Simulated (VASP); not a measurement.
# BAsO4: NMR shieldings, part 3 of 3

Aim: NMR shielding tensors and field gradients of BAsO4. The cell has space group I-4. The start is a cell from a database of measured crystal structures.

VASP 6.6.1, plane waves and PAW; the level of theory is named at each step.

So far. Step 2 (Ground state): The cell has a gap of 5.02 eV on this mesh and a pressure of +4.1 GPa, which holds the misfit of the given cell and coordinates with this functional, and any error of cutoff, mesh and data sets. Spin-orbit coupling is left out, which can shift or reorder these edges. Forces of up to 2.1 eV/Å remain in these settings, which points to faulty coordinates in the entry.

The database entry behind the starting cell is an old determination (1934), so it need not match the best structure at ambient conditions.

## Step 3: Shielding tensors (continued)

Level of this step: chemical shifts by linear response (GIPAW), LDA; plane waves and PAW (As, O, B) (VASP).

OUTCAR, selected parts (step 3):

```text
The static configuration has the point symmetry S_4 .

 Found     36 irreducible k-points:

   ENCUT  =  560.0 eV  41.16 Ry    6.42 a.u.   8.94  8.94  8.94*2*pi/ulx,y,z

   NELECT =      32.0000    total number of electrons

  Total        1.1216013      1.1216013      1.7309497      0.0000000      0.0000000     -0.0000000
  in kB       26.6100438     26.6100438     41.0668621      0.0000001      0.0000000     -0.0000000
  external PRESSURE =      31.4289833 kB  Pullay stress =       0.0000000 kB

  energy-cutoff  :      560.00
  volume of cell :       67.53
      direct lattice vectors                 reciprocal lattice vectors
    -2.229000000  2.229000000  3.398000000     0.000000000  0.224315837  0.147145380
     2.229000000 -2.229000000  3.398000000     0.224315837  0.000000000  0.147145380
     2.229000000  2.229000000 -3.398000000     0.224315837  0.224315837  0.000000000

 POSITION                                       TOTAL-FORCE (eV/Angst)
 -----------------------------------------------------------------------------------
      0.00000      0.00000      0.00000        -0.000000     -0.000000     -0.000000
      3.29892      0.71328     -0.95144        -1.879066      0.173683     -0.664770
      1.51572      1.06992      4.34944        -0.173683     -1.879066      0.664770
     -1.06992      1.51572      2.44656         1.879066     -0.173683     -0.664770
      0.71328      1.15908      0.95144         0.173683      1.879066      0.664770
      0.00000      2.22900      1.69900        -0.000000     -0.000000     -0.000000
 -----------------------------------------------------------------------------------
    total drift:                               -0.000002     -0.000001     -0.000001

 Electric field gradients after diagonalization (V/A^2)
 (convention: |V_zz| > |V_xx| > |V_yy|)
----------------------------------------------------------------------
 ion       V_xx      V_yy      V_zz     asymmetry (V_yy - V_xx)/ V_zz
----------------------------------------------------------------------
   1      11.483    11.482   -22.964       0.000
   2    -103.524   -31.695   135.219       0.531
   3    -103.526   -31.693   135.219       0.531
   4    -103.524   -31.694   135.219       0.531
   5    -103.524   -31.695   135.219       0.531
   6      -1.175    -1.175     2.350       0.000
----------------------------------------------------------------------

  ORBITAL MAGNETIC SUSCEPTIBILITY, excluding core contribution
 -------------------------------------------------------------
  Approximate magnetic susceptibility, pGv (10^-6 cm^3/mole)
     1        -38.641198         -0.177841          0.000000
     2          0.177841        -38.641198         -0.000000
     3          0.000000         -0.000000        -38.307253
 -------------------------------------------------------------
  Approximate magnetic susceptibility, vGv (10^-6 cm^3/mole)
     1        -37.702548          0.003143          0.000000
     2         -0.003143        -37.702548          0.000000
     3          0.000000          0.000000        -37.618517

  CSA tensor (J. Mason, Solid State Nucl. Magn. Reson. 2, 285 (1993))
  for chemical shielding  (including the isotropic core contribution)

  BDIR labels direction of applied magnetic field (i.e. B0)
  For BDIR==1, B0 along x-axis, etc.
  Induced field listed along cartesian directions for each BDIR
 ------------------------------------------------------------------------------------------
                 EXCLUDING G=0 CONTRIBUTION              INCLUDING G=0 CONTRIBUTION
 ------------------------------------------------------------------------------------------
  ion  BDIR            X           Y           Z                X           Y           Z
          (   iso_shield        span        skew ) (   iso_shield        span        skew )
 ------------------------------------------------------------------------------------------
    1     1     958.0091    -93.0829      0.0000         967.6658    -93.0463      0.0000
          2      93.0829    958.0091     -0.0000          93.0463    967.6658     -0.0000
          3       0.0000      0.0000    979.1116           0.0000      0.0000    988.6995
          (     965.0433     21.1025      1.0000 ) (     974.6770     21.0337      1.0000 )

    2     1     144.6624    -27.9396     33.3687         154.3191    -27.9030     33.3687
          2     -19.9834    119.9701    -18.5322         -20.0200    129.6267    -18.5322
          3      23.6999    -19.8389    137.8195          23.6999    -19.8389    147.4074
          (     134.1507     79.3954      0.8081 ) (     143.7844     79.3726      0.8091 )

    3     1     119.9701     19.9834    -18.5322         129.6267     20.0200    -18.5322
          2      27.9396    144.6624    -33.3687          27.9030    154.3191    -33.3687
          3     -19.8389    -23.6999    137.8195         -19.8389    -23.6999    147.4074
          (     134.1507     79.3954      0.8081 ) (     143.7844     79.3726      0.8091 )

    4     1     144.6624    -27.9396    -33.3687         154.3191    -27.9030    -33.3687
          2     -19.9834    119.9701     18.5322         -20.0200    129.6267     18.5322
          3     -23.6999     19.8389    137.8195         -23.6999     19.8389    147.4074
          (     134.1507     79.3954      0.8081 ) (     143.7844     79.3726      0.8091 )

    5     1     119.9701     19.9834     18.5322         129.6267     20.0200     18.5322
          2      27.9396    144.6624     33.3687          27.9030    154.3191     33.3687
          3      19.8389     23.6999    137.8195          19.8389     23.6999    147.4074
          (     134.1507     79.3954      0.8081 ) (     143.7844     79.3726      0.8091 )

    6     1      80.1857      5.1328     -0.0000          89.8423      5.1695     -0.0000
          2      -5.1328     80.1857      0.0000          -5.1695     89.8423      0.0000
          3       0.0000     -0.0000     86.0123           0.0000      0.0000     95.6002
          (      82.1279      5.8267      1.0000 ) (      91.7616      5.7579      1.0000 )
 ------------------------------------------------------------------------------------------

[... 6 parts as in an earlier step ...]

[... 1 further part left out ...]
```

The atoms bear forces, and field gradients depend strongly on their positions.

Numbers from this step:

* free energy (TOTEN): -45.72 eV
* Fermi energy: 0.376 eV
* pressure: 3.143 GPa
* gap on the k-mesh: 5.008 eV
* least direct gap on the k-mesh: 5.453 eV

Valence and core; the G = 0 term is that of a spherical sample. NMR shielding, by row:

```
atom  isotropic shielding (ppm)  span (ppm)    skew  isotropic shielding without the G = 0 term (ppm)
 As1                      974.7       21.03       1                                               965
  O2                      143.8       79.37  0.8091                                             134.2
  O3                      143.8       79.37  0.8091                                             134.2
  O4                      143.8       79.37  0.8091                                             134.2
  O5                      143.8       79.37  0.8091                                             134.2
  B6                      91.76       5.758       1                                             82.13
```

Electric field gradients, by row:

```
atom  Vxx (V/Å²)  Vyy (V/Å²)  Vzz (V/Å²)  asymmetry
 As1       11.48       11.48      -22.96          0
  O2      -103.5       -31.7       135.2      0.531
  O3      -103.5      -31.69       135.2      0.531
  O4      -103.5      -31.69       135.2      0.531
  O5      -103.5       -31.7       135.2      0.531
  B6      -1.175      -1.175        2.35          0
```

## Step 4: What came out

| Quantity | Value |
| --- | --- |
| As, isotropic shielding | 974.7 ppm |
| O, isotropic shielding | 143.8 ppm |
| B, isotropic shielding | 91.8 ppm |

What this shows: At LDA the isotropic shieldings are As 974.7 ppm; O 143.8 ppm; B 91.8 ppm. The widest tensor is that of O2, with a span (largest less smallest principal value) of 79.4 ppm. The largest field gradient is Vzz = 135 V/Å² at O2. Shifts were not obtained, since a shift is the shielding of a reference compound, computed alike, less these values. The G = 0 term is the part set by the sample's shape, taken here for a sphere. No finer mesh was run. The cell has space group I-4. The given cell is kept, although it stands at +3.1 GPa at LDA and ENCUT = 560 eV, which holds the mismatch of the given cell with this functional and any basis-set error. The atoms weren't relaxed and carry forces of up to 2.0 eV/Å at LDA in the first shielding run, so the numbers belong to the given coordinates, and a relaxation would change them. So large a force or stress means that the entry has faulty coordinates, and the values can't be taken for those of the compound.

Run times and hardware (VASP, LDA, BAsO4, 6 atoms, k-mesh 6×6×6), all on 2 MPI ranks of AMD EPYC 7R43 (Zen 3), shared host:

| run | cutoff | wall time |
| --- | --- | --- |
| SCF | 520 eV | 56 s |
| NMR shieldings and field gradients | 560 eV | 37 min |

[Lines on the potential files, build, host, timing and source positions are cut from VASP's logs without a mark.]

[Logs are printed without paths, hosts, clocks, repeated set-up lines and the standing remarks that a program may print on its own settings, such as how far it seeks lower states.]

[Hosts, paths, dates, database ids (printed as entryN), source tags and the programs' standing remarks are cut or masked in the printed files.]
